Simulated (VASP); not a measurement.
# LaI in VASP: single point with r2SCAN

Aim: the single point of LaI with r2SCAN.

Everything below comes from runs of VASP 6.6.1. Logs are shortened: lines on timing, memory, paths and dates and some standing lists are left out, and cuts for length are marked.

## (1) The cell of the first run

The typed cell holds 4 atoms: a = 3.913 Å, b = 3.913 Å, c = 9.673 Å, α = 90.00°, β = 90.00°, γ = 120.00°.

## (2) Single point, r2SCAN

File POSCAR:

```
LaI
1.0
    3.9133000000      0.0000000000      0.0000000000
   -1.9566500000      3.3890200000      0.0000000000
    0.0000000000      0.0000000000      9.6726980000
I La
2 2
Direct
    0.3333000000      0.6667000000      0.2500000000
    0.6666000000      0.3333000000      0.7500000000
    0.0000000000      0.0000000000      0.0000000000
    0.0000000000      0.0000000000      0.5000000000
```

File INCAR.step1:

```
  ALGO = Normal
  EDIFF = 1E-4
  ENCUT = 520
  GGA = PE
  ISMEAR = -1
  LASPH = True
  LCHARG = False
  LREAL = False
  LWAVE = True
  NBANDS = 26
  NELM = 100
  PREC = Accurate
  SIGMA = 0.1
```

File INCAR.step2:

```
  ALGO = Normal
  EDIFF = 1E-7
  ENCUT = 520
  ISIF = 2
  ISMEAR = -1
  ISTART = 1
  LASPH = True
  LCHARG = False
  LMIXTAU = True
  LREAL = False
  LWAVE = False
  METAGGA = R2SCAN
  NBANDS = 26
  NELM = 100
  PREC = Accurate
  SIGMA = 0.1
```

File KPOINTS:

```
k-points
0
Gamma
  10 10 4
```

Potentials or basis: VASP PAW PBE potentials, release 64 (I, La).

The run is started by

```console
> cat potpaw_PBE.64/I/POTCAR potpaw_PBE.64/La/POTCAR > POTCAR
> cp INCAR.step1 INCAR
> mpirun -np 1 vasp_std > vasp.out
> cp INCAR.step2 INCAR
> mpirun -np 1 vasp_std > vasp.out
```

OUTCAR:

```text
EDIFF = 1E-7
   ENCUT = 520
   ISIF = 2
   ISMEAR = -1
   ISTART = 1
   LASPH = True
   LREAL = False
   METAGGA = R2SCAN
   NELM = 100
   PREC = Accurate

 ion  position               nearest neighbor table
   1  0.333  0.667  0.250-   3 3.31   4 3.31   3 3.31   4 3.31   3 3.31   4 3.31
   2  0.667  0.333  0.750-   3 3.31   4 3.31   3 3.31   4 3.31   3 3.31   4 3.31
   3  0.000  0.000  0.000-   2 3.31   1 3.31   2 3.31   1 3.31   2 3.31   1 3.31
   4  0.000  0.000  0.500-   2 3.31   1 3.31   2 3.31   1 3.31   2 3.31   1 3.31

  LATTYP: Found a hexagonal cell.
 ALAT       =     3.9133000000
 C/A-ratio  =     2.4717496742

  Lattice vectors:

 A1 = (   3.9133000000,   0.0000000000,   0.0000000000)
 A2 = (  -1.9566500000,   3.3890200000,   0.0000000000)
 A3 = (   0.0000000000,   0.0000000000,   9.6726980000)

Analysis of symmetry for initial positions (statically):
=====================================================================
 Subroutine PRICEL returns:
 Original cell was already a primitive cell.

 Routine SETGRP: Setting up the symmetry group for a
 hexagonal supercell.

 Subroutine GETGRP returns: Found  4 space group operations
 (whereof  2 operations were pure point group operations)
 out of a pool of 24 trial point group operations.

The static configuration has the point symmetry C_2 .
 The point group associated with its full space group is C_2v.

Analysis of symmetry for dynamics (positions and initial velocities):
=====================================================================
 Subroutine PRICEL returns:
 Original cell was already a primitive cell.

 Routine SETGRP: Setting up the symmetry group for a
 hexagonal supercell.

 Subroutine GETGRP returns: Found  4 space group operations
 (whereof  2 operations were pure point group operations)
 out of a pool of 24 trial point group operations.

The dynamic configuration has the point symmetry C_2 .
 The point group associated with its full space group is C_2v.

 Subroutine INISYM returns: Found  4 space group operations
 (whereof  2 operations are pure point group operations),
 and found     1 'primitive' translations

----------------------------------------------------------------------------------------

                                     Primitive cell

  volume of cell :     128.2818

  direct lattice vectors                    reciprocal lattice vectors
     3.913300000  0.000000000  0.000000000     0.255538804  0.147535276  0.000000000
    -1.956650000  3.389020000  0.000000000     0.000000000  0.295070551  0.000000000
     0.000000000  0.000000000  9.672698000     0.000000000  0.000000000  0.103383772

  length of vectors
     3.913300000  3.913302414  9.672698000     0.295070733  0.295070551  0.103383772

  position of ions in fractional coordinates (direct lattice)
     0.333300000  0.666700000  0.250000000
     0.666600000  0.333300000  0.750000000
     0.000000000  0.000000000  0.000000000
     0.000000000  0.000000000  0.500000000

  ion indices of the primitive-cell ions
   primitive index   ion index
                 1           1
                 2           2
                 3           3
                 4           4

----------------------------------------------------------------------------------------

 KPOINTS: k-points

Automatic generation of k-mesh.
 Grid dimensions read from file:
 generate k-points for:   10   10    4

 Generating k-lattice:

  Cartesian coordinates                     Fractional coordinates (reciprocal lattice)
     0.025553880  0.014753528  0.000000000     0.100000000  0.000000000  0.000000000
     0.000000000  0.029507055  0.000000000     0.000000000  0.100000000  0.000000000
     0.000000000  0.000000000  0.025845943     0.000000000  0.000000000  0.250000000

  Length of vectors
     0.029507073  0.029507055  0.025845943

  Shift w.r.t. Gamma in fractional coordinates (k-lattice)
     0.000000000  0.000000000  0.000000000

 Subroutine IBZKPT returns following result:
 ===========================================

 Found     93 irreducible k-points:

 Following reciprocal coordinates:
            Coordinates               Weight
  0.000000  0.000000  0.000000      1.000000
  0.100000  0.000000  0.000000      4.000000
  0.000000  0.100000  0.000000      2.000000
  0.200000  0.000000  0.000000      4.000000
  0.000000  0.200000  0.000000      2.000000
  0.300000  0.000000  0.000000      4.000000
[... 16 lines left out ...]
  0.200000  0.200000  0.000000      4.000000
 -0.400000  0.200000  0.000000      2.000000
 [... further k-points ...]
   k-points           NKPTS =     93   k-points in BZ     NKDIM =     93   number of bands    NBANDS=     26
   number of dos      NEDOS =    301   number of ions     NIONS =      4
   total plane-waves  NPLWV =  64800
   dimension x,y,z NGX =    30 NGY =   30 NGZ =   72
   dimension x,y,z NGXF=    60 NGYF=   60 NGZF=  144
   ions per type =               2   2
   NGX,Y,Z   is equivalent  to a cutoff of  12.74, 12.74, 12.37 a.u.
   NGXF,Y,Z  is equivalent  to a cutoff of  25.49, 25.49, 24.75 a.u.
 SYSTEM =  unknown system
   PREC   = accura    normal or accurate (medium, high low for compatibility)
   ISTART =      1    job   : 0-new  1-cont  2-samecut
   ICHARG =      0    charge: 1-file 2-atom 10-const
   ISPIN  =      1    spin polarized calculation?
   LNONCOLLINEAR =      F non collinear calculations
   LSORBIT =      F    spin-orbit coupling
   LASPH  =      T    aspherical Exc in radial PAW
   ENCUT  =  520.0 eV  38.22 Ry    6.18 a.u.   7.28  7.28 17.98*2*pi/ulx,y,z
   NELM   =    100;   NELMIN=  2; NELMDL=  0     # of ELM steps
   EDIFF  = 0.1E-06   stopping-criterion for ELM
   LREAL  =      F    real-space projection
   EDIFFG = 0.1E-05   stopping-criterion for IOM
   NSW    =      0    number of steps for IOM
   IBRION =     -1    ionic relax: 0-MD 1-quasi-New 2-CG
   NFREE  =      0    steps in history (QN), initial steepest desc. (CG)
   ISIF   =      2    stress and relaxation
   ISYM   =      2    0-nonsym 1-usesym 2-fastsym
   POTIM  = 0.5000    time-step for ionic-motion
   TEBEG  =    0.0;   TEEND  =   0.0 temperature during run
   PSTRESS=    0.0 pullay stress
   NELECT =      36.0000    total number of electrons
   NUPDOWN=      -1.0000    fix difference up-down
   EMIN   =  10.00;   EMAX   =-10.00  energy-range for DOS
   EFERMI =   0.00;   METHOD = LEGACY
   ISMEAR =    -1;   SIGMA  =   0.10  broadening in eV -4-tet -1-fermi 0-gaus
   EFERMI_NEDOS =   21; number of points for ismear=-14 and -15
   IALGO  =     38    algorithm
   IMIX   =      4    mixing-type and parameters
     AMIX     =   0.40;   BMIX     =  1.00
     AMIX_MAG =   1.60;   BMIX_MAG =  1.00
  volume/ion in A,a.u.               =      32.07       216.42
  Fermi-wavevector in a.u.,A,eV,Ry     =   1.071817  2.025441 15.630264  1.148792
  Thomas-Fermi vector in A             =   2.207569
   LORBIT       =      0    0 simple, 1 ext, 2 COOP (PROOUT), +10 PAW based schemes
   METAGGA = R2SCAN    functional components
   LHFCALC =     F    Hartree Fock is set to
   AEXX    =    0.0000 exact exchange contribution
   IVDW    =     0    specifies the selected vdW correction
   LEPSILON=     F    determine dielectric tensor
   LRPA    =     F    only Hartree local field effects (RPA)
 non-spin polarized calculation
  energy-cutoff  :      520.00
  volume of cell :      128.28
 maximum number of plane-waves:      3492
 NGX is ok and might be reduce to    30
   NGX = 15   NGY = 15   NGZ = 35

 number of electron      35.9999997 magnetization

 Free energy of the ion-electron system (eV)
  ---------------------------------------------------
  ext. energy  EPLUGINS =         0.00000000
  ---------------------------------------------------
  free energy    TOTEN  =      -113.63149016 eV

  energy without entropy =     -113.56539338  energy(sigma->0) =     -113.59844177

 E-fermi :   9.2167     XC(G=0): -10.3072

 val. band max:        9.2009479512   @ k =   0.2000   0.2000   0.0000
 cond. band min:       9.2884137069   @ k =   0.3000   0.3000   0.2500
 fundamental gap:      0.0874657557
 Fermi energy:         9.2167150352

 k-point     1 :       0.0000    0.0000    0.0000
  band No.  band energies     occupation
      1     -25.3921      2.00000
      2     -25.3859      2.00000
      3      -9.5496      2.00000
      4      -8.9406      2.00000
      5      -8.2812      2.00000
      6      -8.2812      2.00000
[... 18 lines left out ...]
     25      10.5928      0.00000
     26      10.8123      0.00000

 k-point     2 :       0.1000    0.0000    0.0000
  band No.  band energies     occupation
      1     -25.3835      2.00000
      2     -25.3775      2.00000
      3      -9.4992      2.00000
      4      -8.9230      2.00000
      5      -8.4102      2.00000
      6      -8.3576      2.00000
[... 18 lines left out ...]
     25      10.7904      0.00000
     26      10.8176      0.00000

 k-point     3 :       0.0000    0.1000    0.0000
  band No.  band energies     occupation
      1     -25.3835      2.00000
      2     -25.3775      2.00000
      3      -9.4992      2.00000
      4      -8.9230      2.00000
      5      -8.4102      2.00000
      6      -8.3576      2.00000
[... 18 lines left out ...]
     25      10.7914      0.00000
     26      10.8216      0.00000

 k-point     4 :       0.2000    0.0000    0.0000
  band No.  band energies     occupation
      1     -25.3609      2.00000
      2     -25.3554      2.00000
      3      -9.3619      2.00000
      4      -8.8765      2.00000
      5      -8.6960      2.00000
      6      -8.5781      2.00000
[... 18 lines left out ...]
     25      10.8325      0.00000
     26      10.8669      0.00000

 k-point     5 :       0.0000    0.2000    0.0000
  band No.  band energies     occupation
      1     -25.3609      2.00000
      2     -25.3554      2.00000
      3      -9.3619      2.00000
      4      -8.8765      2.00000
      5      -8.6959      2.00000
      6      -8.5781      2.00000
[... 18 lines left out ...]
     25      10.8325      0.00000
     26      10.8669      0.00000

 k-point     6 :       0.3000    0.0000    0.0000
  band No.  band energies     occupation
      1     -25.3326      2.00000
      2     -25.3277      2.00000
      3      -9.1946      2.00000
      4      -8.9752      2.00000
      5      -8.8435      2.00000
      6      -8.8102      2.00000
[... 427 lines left out ...]
 k-point    21 :      -0.1000    0.5000    0.0000
  band No.  band energies     occupation
      1     -25.3008      2.00000
      2     -25.2966      2.00000
      3      -9.2684      2.00000
      4      -9.0664      2.00000
      5      -8.9139      2.00000
      6      -8.7498      2.00000
[... 18 lines left out ...]
     25      10.9049      0.00000
     26      10.9124      0.00000

 k-point    22 :       0.5000    0.4000    0.0000
  band No.  band energies     occupation
      1     -25.3008      2.00000
      2     -25.2966      2.00000
      3      -9.2684      2.00000
      4      -9.0665      2.00000
      5      -8.9138      2.00000
      6      -8.7498      2.00000
[... 18 lines left out ...]
     25      10.9049      0.00000
     26      10.9127      0.00000

 k-point    23 :       0.2000    0.2000    0.0000
  band No.  band energies     occupation
      1     -25.3195      2.00000
      2     -25.3149      2.00000
      3      -9.0893      2.00000
      4      -9.0387      2.00000
      5      -8.8748      2.00000
      6      -8.7908      2.00000
[... 18 lines left out ...]
     25      10.8948      0.00000
     26      10.9242      0.00000

 k-point    24 :      -0.4000    0.2000    0.0000
  band No.  band energies     occupation
      1     -25.3195      2.00000
      2     -25.3149      2.00000
      3      -9.0893      2.00000
      4      -9.0388      2.00000
      5      -8.8748      2.00000
      6      -8.7908      2.00000
[... 18 lines left out ...]
     25      10.8949      0.00000
     26      10.9242      0.00000

 [... further k-points ...]

------------------------ aborting loop because EDIFF is reached ----------------------------------------

  FORCE on cell =-STRESS in cart. coord.  units (eV):
  Direction    XX          YY          ZZ          XY          YZ          ZX
  --------------------------------------------------------------------------------------
  -------------------------------------------------------------------------------------
  Total        1.8087663      1.8074362      1.4711612      0.0000000      0.0000000      0.0000000
  in kB       22.5906192     22.5740070     18.3740947      0.0000000      0.0000000      0.0000000
  external PRESSURE =      21.1795736 kB  Pullay stress =       0.0000000 kB

 VOLUME and BASIS-vectors are now :
 -----------------------------------------------------------------------------
  energy-cutoff  :      520.00
  volume of cell :      128.28
      direct lattice vectors                 reciprocal lattice vectors
     3.913300000  0.000000000  0.000000000     0.255538804  0.147535276  0.000000000
    -1.956650000  3.389020000  0.000000000     0.000000000  0.295070551  0.000000000
     0.000000000  0.000000000  9.672698000     0.000000000  0.000000000  0.103383772

 POSITION                                       TOTAL-FORCE (eV/Angst)
 -----------------------------------------------------------------------------------
     -0.00020      2.25946      2.41817         0.000575     -0.000363      0.000000
      1.95645      1.12956      7.25452         0.000575      0.000363     -0.000000
      0.00000      0.00000      0.00000        -0.000575      0.000000      0.000000
      0.00000      0.00000      4.83635        -0.000575      0.000000      0.000000
 -----------------------------------------------------------------------------------
    total drift:                                0.000011      0.000000      0.000000

  FREE ENERGIE OF THE ION-ELECTRON SYSTEM (eV)
  ---------------------------------------------------
  free  energy   TOTEN  =      -113.6314901593 eV

  energy  without entropy=     -113.5653933842  energy(sigma->0) =     -113.59844177
```

Wall time 26 min (1 thread of Intel Xeon 6975P-C (Granite Rapids), shared host); peak memory 0.5 GiB.

Results:

```
Free energy            : -113.6315 eV
Pressure               : 2.1 GPa
Band gap on the k mesh : zero (bands 18 and 19 overlap by 0.44 eV)
```

Caveat: the PAW data sets were made with another functional, which shifts forces and pressure a little; spin-orbit coupling is left out, which moves the levels of the heavy elements.

The gap in the log of VASP goes by the Fermi energy; the results here count the filled bands.